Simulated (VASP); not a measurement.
# Mg3Ti (Pmm2) in VASP: notebook

Aim: see how the results for Mg3Ti move with the level of theory and the settings. Levels: BLYP+D3(BJ), optPBE-vdW, revTPSS+D3. Tasks: Wannier functions by SCDM, phonons, band structure.

All numbers are computed with VASP 6.6.1; they aren't measurements. Logs are shortened: lines on timing, memory, paths and dates and some standing lists are left out, and cuts for length are marked.

## 1. The structure

It takes space group Pmm2 (No. 25, orthorhombic). The conventional cell has a = 3.067 Å, b = 5.050 Å, c = 5.475 Å, α = 90.00°, β = 90.00°, γ = 90.00°. Ti (site symmetry mm2) is surrounded by 2 Ti at 3.07 Å and 10 Mg at 3.07 to 3.15 Å. Around Mg (site symmetry mm2) lie 10 Mg at 3.03 to 3.25 Å and 2 Ti at 3.08 Å. Mg (site symmetry mm2) is surrounded by 8 Mg at 3.03 to 3.25 Å and 4 Ti at 3.07 Å. Mg (site symmetry mm2) is surrounded by 8 Mg at 3.07 to 3.14 Å and 4 Ti at 3.12 to 3.15 Å.

The cell comes from a database or a generator and needn't be the stable form of this composition.

## 2. Wannier functions by SCDM, BLYP+D3(BJ)

Input file Mg3Ti.cif:

```cif
data_Mg3Ti
_cell_length_a 3.06740400
_cell_length_b 5.04957400
_cell_length_c 5.47463700
_cell_angle_alpha 90.00000000
_cell_angle_beta 90.00000000
_cell_angle_gamma 90.00000000
_space_group_name_H-M_alt 'Pmm2'
_space_group_name_Hall 'P 2 -2'
_space_group_IT_number 25
loop_
_space_group_symop_operation_xyz
'x,y,z'
'-x,-y,z'
'-x,y,z'
'x,-y,z'
loop_
_atom_site_label
_atom_site_type_symbol
_atom_site_symmetry_multiplicity
_atom_site_Wyckoff_symbol
_atom_site_fract_x
_atom_site_fract_y
_atom_site_fract_z
_atom_site_occupancy
Ti1 Ti 1 c 0.5000000000 0.0000000000 0.1672950000 1
Mg1 Mg 1 d 0.5000000000 0.5000000000 0.8459570000 1
Mg2 Mg 1 b 0.0000000000 0.5000000000 0.3230030000 1
Mg3 Mg 1 a 0.0000000000 0.0000000000 0.6637450000 1
```

Input file POSCAR:

```
Ti Mg
 1.0000000000000000
     3.0674039999999998    0.0000000000000000    0.0000000000000000
     0.0000000000000000    5.0495739999999998    0.0000000000000000
     0.0000000000000000    0.0000000000000000    5.4746370000000004
 Ti  Mg 
   1   3
Cartesian
  1.5337019999999999  0.0000000000000000  0.9158793969150001
  1.5337019999999999  2.5247869999999999  4.6313074926090003
  0.0000000000000000  2.5247869999999999  1.7683241749110001
  0.0000000000000000  0.0000000000000000  3.6337629355650005
```

Input file INCAR.step1:

```
PREC = Accurate
ENCUT = 520
EDIFF = 1E-7
ISMEAR = 1
SIGMA = 0.2
LREAL = F
LASPH = T
NELM = 80
ALGO = Normal
ISIF = 2
LWAVE = T
LCHARG = T
GGA = B5
ALDAX = 1.0
AGGAX = 1.0
AGGAC = 1.0
ALDAC = 0.0
IVDW = 12
VDW_S6 = 1.0
VDW_S8 = 2.6996
VDW_A1 = 0.4298
VDW_A2 = 4.2359
```

Input file INCAR.step2:

```
PREC = Accurate
ENCUT = 520
EDIFF = 1E-7
ISMEAR = 1
SIGMA = 0.2
LREAL = F
LASPH = T
NELM = 80
ALGO = Normal
ISIF = 2
LWAVE = F
LCHARG = F
GGA = B5
ALDAX = 1.0
AGGAX = 1.0
AGGAC = 1.0
ALDAC = 0.0
IVDW = 12
VDW_S6 = 1.0
VDW_S8 = 2.6996
VDW_A1 = 0.4298
VDW_A2 = 4.2359
ISTART = 1
ICHARG = 11
ISYM = -1
NUM_WANN = 15
LSCDM = T
NBANDS = 21
CUTOFF_TYPE = erfc
CUTOFF_MU = 5.1493
CUTOFF_SIGMA = 2.0
```

Input file KPOINTS:

```
regular mesh
0
Gamma
  9 5 5
```

Input file KPOINTS_OPT:

```
path GXSYGZURTZ,YT,UX,SR
12
line-mode
reciprocal
 0.0000000000  0.0000000000  0.0000000000  G
 0.5000000000  0.0000000000  0.0000000000  X

 0.5000000000  0.0000000000  0.0000000000  X
 0.5000000000  0.5000000000  0.0000000000  S

 0.5000000000  0.5000000000  0.0000000000  S
 0.0000000000  0.5000000000  0.0000000000  Y

 0.0000000000  0.5000000000  0.0000000000  Y
 0.0000000000  0.0000000000  0.0000000000  G

 0.0000000000  0.0000000000  0.0000000000  G
 0.0000000000  0.0000000000  0.5000000000  Z

 0.0000000000  0.0000000000  0.5000000000  Z
 0.5000000000  0.0000000000  0.5000000000  U

 0.5000000000  0.0000000000  0.5000000000  U
 0.5000000000  0.5000000000  0.5000000000  R

 0.5000000000  0.5000000000  0.5000000000  R
 0.0000000000  0.5000000000  0.5000000000  T

 0.0000000000  0.5000000000  0.5000000000  T
 0.0000000000  0.0000000000  0.5000000000  Z

 0.0000000000  0.5000000000  0.0000000000  Y
 0.0000000000  0.5000000000  0.5000000000  T

 0.5000000000  0.0000000000  0.5000000000  U
 0.5000000000  0.0000000000  0.0000000000  X

 0.5000000000  0.5000000000  0.0000000000  S
 0.5000000000  0.5000000000  0.5000000000  R
```

Input file KPOINTS_WAN:

```
path GXSYGZURTZ,YT,UX,SR
12
line-mode
reciprocal
 0.0000000000  0.0000000000  0.0000000000  G
 0.5000000000  0.0000000000  0.0000000000  X

 0.5000000000  0.0000000000  0.0000000000  X
 0.5000000000  0.5000000000  0.0000000000  S

 0.5000000000  0.5000000000  0.0000000000  S
 0.0000000000  0.5000000000  0.0000000000  Y

 0.0000000000  0.5000000000  0.0000000000  Y
 0.0000000000  0.0000000000  0.0000000000  G

 0.0000000000  0.0000000000  0.0000000000  G
 0.0000000000  0.0000000000  0.5000000000  Z

 0.0000000000  0.0000000000  0.5000000000  Z
 0.5000000000  0.0000000000  0.5000000000  U

 0.5000000000  0.0000000000  0.5000000000  U
 0.5000000000  0.5000000000  0.5000000000  R

 0.5000000000  0.5000000000  0.5000000000  R
 0.0000000000  0.5000000000  0.5000000000  T

 0.0000000000  0.5000000000  0.5000000000  T
 0.0000000000  0.0000000000  0.5000000000  Z

 0.0000000000  0.5000000000  0.0000000000  Y
 0.0000000000  0.5000000000  0.5000000000  T

 0.5000000000  0.0000000000  0.5000000000  U
 0.5000000000  0.0000000000  0.0000000000  X

 0.5000000000  0.5000000000  0.0000000000  S
 0.5000000000  0.5000000000  0.5000000000  R
```

Potentials or basis: VASP PAW PBE potentials, release 64 (Ti_sv, Mg).

The run is started by

```
ase convert -i cif -o vasp Mg3Ti.cif POSCAR
cat potpaw_PBE.64/Ti_sv/POTCAR potpaw_PBE.64/Mg/POTCAR > POTCAR
cp INCAR.step1 INCAR
mpirun -np 1 vasp_std > vasp.out
cp INCAR.step2 INCAR
mpirun -np 1 vasp_std > vasp.out
```

OUTCAR:

```text
PREC = Accurate
   ENCUT = 520
   EDIFF = 1E-7
   ISMEAR = 1
   LREAL = F
   LASPH = T
   NELM = 80
   ISIF = 2
   GGA = B5
   IVDW = 12
   ISTART = 1
   ICHARG = 11
   ISYM = -1
 IVDW          = 12

 ion  position               nearest neighbor table
   1  0.500  0.000  0.167-   3 3.07   3 3.07   3 3.07   3 3.07   2 3.08   2 3.08   4 3.12   4 3.12
                             4 3.15   4 3.15
   2  0.500  0.500  0.846-   3 3.03   3 3.03   1 3.08   1 3.08   4 3.12   4 3.12   4 3.12   4 3.12
                             3 3.25   3 3.25
   3  0.000  0.500  0.323-   2 3.03   2 3.03   1 3.07   1 3.07   1 3.07   1 3.07   4 3.14   4 3.14
                             2 3.25   2 3.25
   4  0.000  0.000  0.664-   2 3.12   2 3.12   2 3.12   2 3.12   1 3.12   1 3.12   3 3.14   3 3.14
                             1 3.15   1 3.15

IMPORTANT INFORMATION: All symmetrisations will be switched off!
NOSYMM: (Re-)initialisation of all symmetry stuff for point group C_1.

----------------------------------------------------------------------------------------

                                     Primitive cell

  volume of cell :      84.7971

  direct lattice vectors                    reciprocal lattice vectors
     3.067404000  0.000000000  0.000000000     0.326008573  0.000000000  0.000000000
     0.000000000  5.049574000  0.000000000     0.000000000  0.198036508  0.000000000
     0.000000000  0.000000000  5.474637000     0.000000000  0.000000000  0.182660512

  length of vectors
     3.067404000  5.049574000  5.474637000     0.326008573  0.198036508  0.182660512

  position of ions in fractional coordinates (direct lattice)
     0.500000000  0.000000000  0.167295000
     0.500000000  0.500000000  0.845957000
     0.000000000  0.500000000  0.323003000
     0.000000000  0.000000000  0.663745000

  ion indices of the primitive-cell ions
   primitive index   ion index
                 1           1
                 2           2
                 3           3
                 4           4

----------------------------------------------------------------------------------------

 KPOINTS: regular mesh

Automatic generation of k-mesh.
 Grid dimensions read from file:
 generate k-points for:    9    5    5

 Generating k-lattice:

  Cartesian coordinates                     Fractional coordinates (reciprocal lattice)
     0.036223175  0.000000000  0.000000000     0.111111111  0.000000000  0.000000000
     0.000000000  0.039607302  0.000000000     0.000000000  0.200000000  0.000000000
     0.000000000  0.000000000  0.036532102     0.000000000  0.000000000  0.200000000

  Length of vectors
     0.036223175  0.039607302  0.036532102

  Shift w.r.t. Gamma in fractional coordinates (k-lattice)
     0.000000000  0.000000000  0.000000000

 Subroutine IBZKPT returns following result:
 ===========================================

 Found    225 irreducible k-points:

 Following reciprocal coordinates:
            Coordinates               Weight
  0.000000  0.000000  0.000000      1.000000
  0.111111  0.000000  0.000000      1.000000
  0.222222  0.000000  0.000000      1.000000
  0.333333  0.000000  0.000000      1.000000
  0.444444  0.000000  0.000000      1.000000
 -0.444444  0.000000  0.000000      1.000000
[... 16 lines left out ...]
  0.444444  0.400000  0.000000      1.000000
 -0.444444  0.400000  0.000000      1.000000
 [... further k-points ...]
   k-points           NKPTS =    225   k-points in BZ     NKDIM =    225   number of bands    NBANDS=     21
   number of dos      NEDOS =    301   number of ions     NIONS =      4
   total plane-waves  NPLWV =  40320
   dimension x,y,z NGX =    24 NGY =   40 NGZ =   42
   dimension x,y,z NGXF=    48 NGYF=   80 NGZF=   84
   ions per type =               1   3
   NGX,Y,Z   is equivalent  to a cutoff of  13.01, 13.17, 12.75 a.u.
   NGXF,Y,Z  is equivalent  to a cutoff of  26.01, 26.34, 25.51 a.u.
 SYSTEM =  unknown system
   PREC   = accura    normal or accurate (medium, high low for compatibility)
   ISTART =      1    job   : 0-new  1-cont  2-samecut
   ICHARG =     11    charge: 1-file 2-atom 10-const
   ISPIN  =      1    spin polarized calculation?
   LNONCOLLINEAR =      F non collinear calculations
   LSORBIT =      F    spin-orbit coupling
   LASPH  =      T    aspherical Exc in radial PAW
   ENCUT  =  520.0 eV  38.22 Ry    6.18 a.u.   5.70  9.39 10.18*2*pi/ulx,y,z
   NELM   =     80;   NELMIN=  2; NELMDL=  0     # of ELM steps
   EDIFF  = 0.1E-06   stopping-criterion for ELM
   LREAL  =      F    real-space projection
   EDIFFG = 0.1E-05   stopping-criterion for IOM
   NSW    =      0    number of steps for IOM
   IBRION =     -1    ionic relax: 0-MD 1-quasi-New 2-CG
   NFREE  =      0    steps in history (QN), initial steepest desc. (CG)
   ISIF   =      2    stress and relaxation
   ISYM   =     -1    0-nonsym 1-usesym 2-fastsym
   POTIM  = 0.5000    time-step for ionic-motion
   TEBEG  =    0.0;   TEEND  =   0.0 temperature during run
   PSTRESS=    0.0 pullay stress
   NELECT =      18.0000    total number of electrons
   NUPDOWN=      -1.0000    fix difference up-down
   EMIN   =  10.00;   EMAX   =-10.00  energy-range for DOS
   EFERMI =   0.00;   METHOD = LEGACY
   ISMEAR =     1;   SIGMA  =   0.20  broadening in eV -4-tet -1-fermi 0-gaus
   EFERMI_NEDOS =   21; number of points for ismear=-14 and -15
   IALGO  =     38    algorithm
   IMIX   =      4    mixing-type and parameters
     AMIX     =   0.40;   BMIX     =  1.00
     AMIX_MAG =   1.60;   BMIX_MAG =  1.00
  volume/ion in A,a.u.               =      21.20       143.06
  Fermi-wavevector in a.u.,A,eV,Ry     =   0.976574  1.845458 12.975842  0.953697
  Thomas-Fermi vector in A             =   2.107204
   LORBIT       =      0    0 simple, 1 ext, 2 COOP (PROOUT), +10 PAW based schemes
   GGA     = B5    functional components
   LHFCALC =     F    Hartree Fock is set to
   AEXX    =    0.0000 exact exchange contribution
   IVDW    =    12    specifies the selected vdW correction
   LEPSILON=     F    determine dielectric tensor
   LRPA    =     F    only Hartree local field effects (RPA)
 non-spin polarized calculation
 Methfessel and Paxton  Order N= 1 SIGMA  =   0.20
  energy-cutoff  :      520.00
  volume of cell :       84.80
 maximum number of plane-waves:      2310

 number of electron      18.0000002 magnetization

 Free energy of the ion-electron system (eV)
  ---------------------------------------------------
  ext. energy  EPLUGINS =         0.00000000
  ---------------------------------------------------
  free energy    TOTEN  =        -8.31681952 eV

  energy without entropy =       -8.30196279  energy(sigma->0) =       -8.31186728

 E-fermi :   4.1495     XC(G=0):  -8.7387

 val. band max:        4.1444961122   @ k =   0.0000  -0.4000  -0.2000
 cond. band min:       4.1555487243   @ k =   0.1111  -0.2000   0.4000
 fundamental gap:      0.0110526120
 Fermi energy:         4.1494603994

 k-point     1 :       0.0000    0.0000    0.0000
  band No.  band energies     occupation
      1     -52.6907      2.00000
      2     -29.1697      2.00000
      3     -29.1336      2.00000
      4     -28.8974      2.00000
      5      -2.5494      2.00000
      6       1.6311      2.00000
[... 13 lines left out ...]
     20      14.2883      0.00000
     21      16.0599      0.00000

 k-point     2 :       0.1111    0.0000    0.0000
  band No.  band energies     occupation
      1     -52.6883      2.00000
      2     -29.1671      2.00000
      3     -29.1310      2.00000
      4     -28.9218      2.00000
      5      -2.3474      2.00000
      6       1.7967      2.00000
[... 13 lines left out ...]
     20      14.2097      0.00000
     21      14.6633      0.00000

 k-point     3 :       0.2222    0.0000    0.0000
  band No.  band energies     occupation
      1     -52.6821      2.00000
      2     -29.1607      2.00000
      3     -29.1245      2.00000
      4     -28.9832      2.00000
      5      -1.7486      2.00000
      6       2.2695      2.00000
[... 13 lines left out ...]
     20      11.7786      0.00000
     21      12.3795      0.00000
[... 457 lines left out ...]
 k-point    23 :       0.4444    0.4000    0.0000
  band No.  band energies     occupation
      1     -52.6704      2.00000
      2     -29.1489      2.00000
      3     -29.1123      2.00000
      4     -29.0970      2.00000
      5       1.2798      2.00000
      6       2.2746      2.00000
[... 13 lines left out ...]
     20      10.5830      0.00000
     21      10.8228      0.00000

 k-point    24 :      -0.4444    0.4000    0.0000
  band No.  band energies     occupation
      1     -52.6704      2.00000
      2     -29.1489      2.00000
      3     -29.1123      2.00000
      4     -29.0970      2.00000
      5       1.2798      2.00000
      6       2.2746      2.00000
[... 13 lines left out ...]
     20      10.5830      0.00000
     21      10.8228      0.00000

 [... further k-points ...]

------------------------ aborting loop because EDIFF is reached ----------------------------------------

 Edisp (eV)   -3.21842

 E8    (eV) :    -2.3968

  FORCE on cell =-STRESS in cart. coord.  units (eV):
  Direction    XX          YY          ZZ          XY          YZ          ZX
  --------------------------------------------------------------------------------------
  -------------------------------------------------------------------------------------
  Total      -2.93833    -3.59492    -2.54099     0.00001     0.00001     0.00000
  in kB     -55.51759   -67.92337   -48.01012     0.00011     0.00014     0.00008
  external pressure =      -57.15 kB  Pullay stress =        0.00 kB

 VOLUME and BASIS-vectors are now :
 -----------------------------------------------------------------------------
  energy-cutoff  :      520.00
  volume of cell :       84.80
      direct lattice vectors                 reciprocal lattice vectors
     3.067404000  0.000000000  0.000000000     0.326008573  0.000000000  0.000000000
     0.000000000  5.049574000  0.000000000     0.000000000  0.198036508  0.000000000
     0.000000000  0.000000000  5.474637000     0.000000000  0.000000000  0.182660512

 POSITION                                       TOTAL-FORCE (eV/Angst)
 -----------------------------------------------------------------------------------
      1.53370      0.00000      0.91588        -0.000001      0.000007     -0.020240
      1.53370      2.52479      4.63131         0.000001     -0.000002      0.048377
      0.00000      2.52479      1.76832         0.000001     -0.000002      0.004866
      0.00000      0.00000      3.63376         0.000000     -0.000002     -0.033004
 -----------------------------------------------------------------------------------
    total drift:                               -0.000002      0.000009      0.000340

  FREE ENERGIE OF THE ION-ELECTRON SYSTEM (eV)
  ---------------------------------------------------
  free  energy   TOTEN  =       -11.5352384534 eV

  energy  without entropy=      -11.5203817312  energy(sigma->0) =      -11.53028621
```

Run time: 2.6 min. Hardware: 1 thread of Intel Xeon 6975P-C (Granite Rapids), shared host; peak memory 0.68 GiB.

What came out:

| Item | Value |
| --- | --- |
| Band gap along the path | none (metal or under the smearing width) |
| Dispersion energy per atom | -0.805 eV |

Levels at the corners of the path, in eV from the Fermi level:
```
point  band 5  band 6  band 7  band 8  band 9  band 10  band 11  band 12  band 13  band 14
    Γ   -6.70   -2.52   -1.67   -1.21   -1.08    -0.10     0.32     1.66     1.69     2.59
    X   -2.95   -2.72   -0.88   -0.69   -0.46     0.68     2.08     2.10     2.52     2.71
    X   -2.95   -2.72   -0.88   -0.69   -0.46     0.68     2.08     2.10     2.52     2.71
    S   -2.32   -1.56   -1.50   -0.98   -0.64     0.34     0.62     0.65     2.79     2.95
    S   -2.32   -1.56   -1.50   -0.98   -0.64     0.34     0.62     0.65     2.79     2.95
    Y   -5.40   -4.98   -1.42   -1.08   -0.80    -0.20     0.09     1.61     1.69     2.55
    Y   -5.40   -4.98   -1.42   -1.08   -0.80    -0.20     0.09     1.61     1.69     2.55
    Γ   -6.70   -2.52   -1.67   -1.21   -1.08    -0.10     0.32     1.66     1.69     2.59
    Γ   -6.70   -2.52   -1.67   -1.21   -1.08    -0.10     0.32     1.66     1.69     2.59
    Z   -5.57   -5.27   -1.19   -1.07   -0.12     0.36     0.49     1.66     1.67     2.17
    Z   -5.57   -5.27   -1.19   -1.07   -0.12     0.36     0.49     1.66     1.67     2.17
    U   -2.36   -1.87   -1.65   -1.26   -0.58     0.43     0.54     0.78     3.14     3.31
    U   -2.36   -1.87   -1.65   -1.26   -0.58     0.43     0.54     0.78     3.14     3.31
    R   -1.69   -1.49   -0.85   -0.71   -0.48    -0.47     0.18     0.36     0.75     1.97
    R   -1.69   -1.49   -0.85   -0.71   -0.48    -0.47     0.18     0.36     0.75     1.97
    T   -4.44   -4.07   -3.97   -3.33   -0.08     0.20     0.82     1.61     1.68     4.93
    T   -4.44   -4.07   -3.97   -3.33   -0.08     0.20     0.82     1.61     1.68     4.93
    Z   -5.57   -5.27   -1.19   -1.07   -0.12     0.36     0.49     1.66     1.67     2.17
    Y   -5.40   -4.98   -1.42   -1.08   -0.80    -0.20     0.09     1.61     1.69     2.55
    T   -4.44   -4.07   -3.97   -3.33   -0.08     0.20     0.82     1.61     1.68     4.93
    U   -2.36   -1.87   -1.65   -1.26   -0.58     0.43     0.54     0.78     3.14     3.31
    X   -2.95   -2.72   -0.88   -0.69   -0.46     0.68     2.08     2.10     2.52     2.71
    S   -2.32   -1.56   -1.50   -0.98   -0.64     0.34     0.62     0.65     2.79     2.95
    R   -1.69   -1.49   -0.85   -0.71   -0.48    -0.47     0.18     0.36     0.75     1.97
```

Caveat: the PAW data sets were made with another functional, which shifts forces and pressure a little; pairwise dispersion overbinds metals, which lowers pressure and volume.

(Part 1 of 2 ends here.)
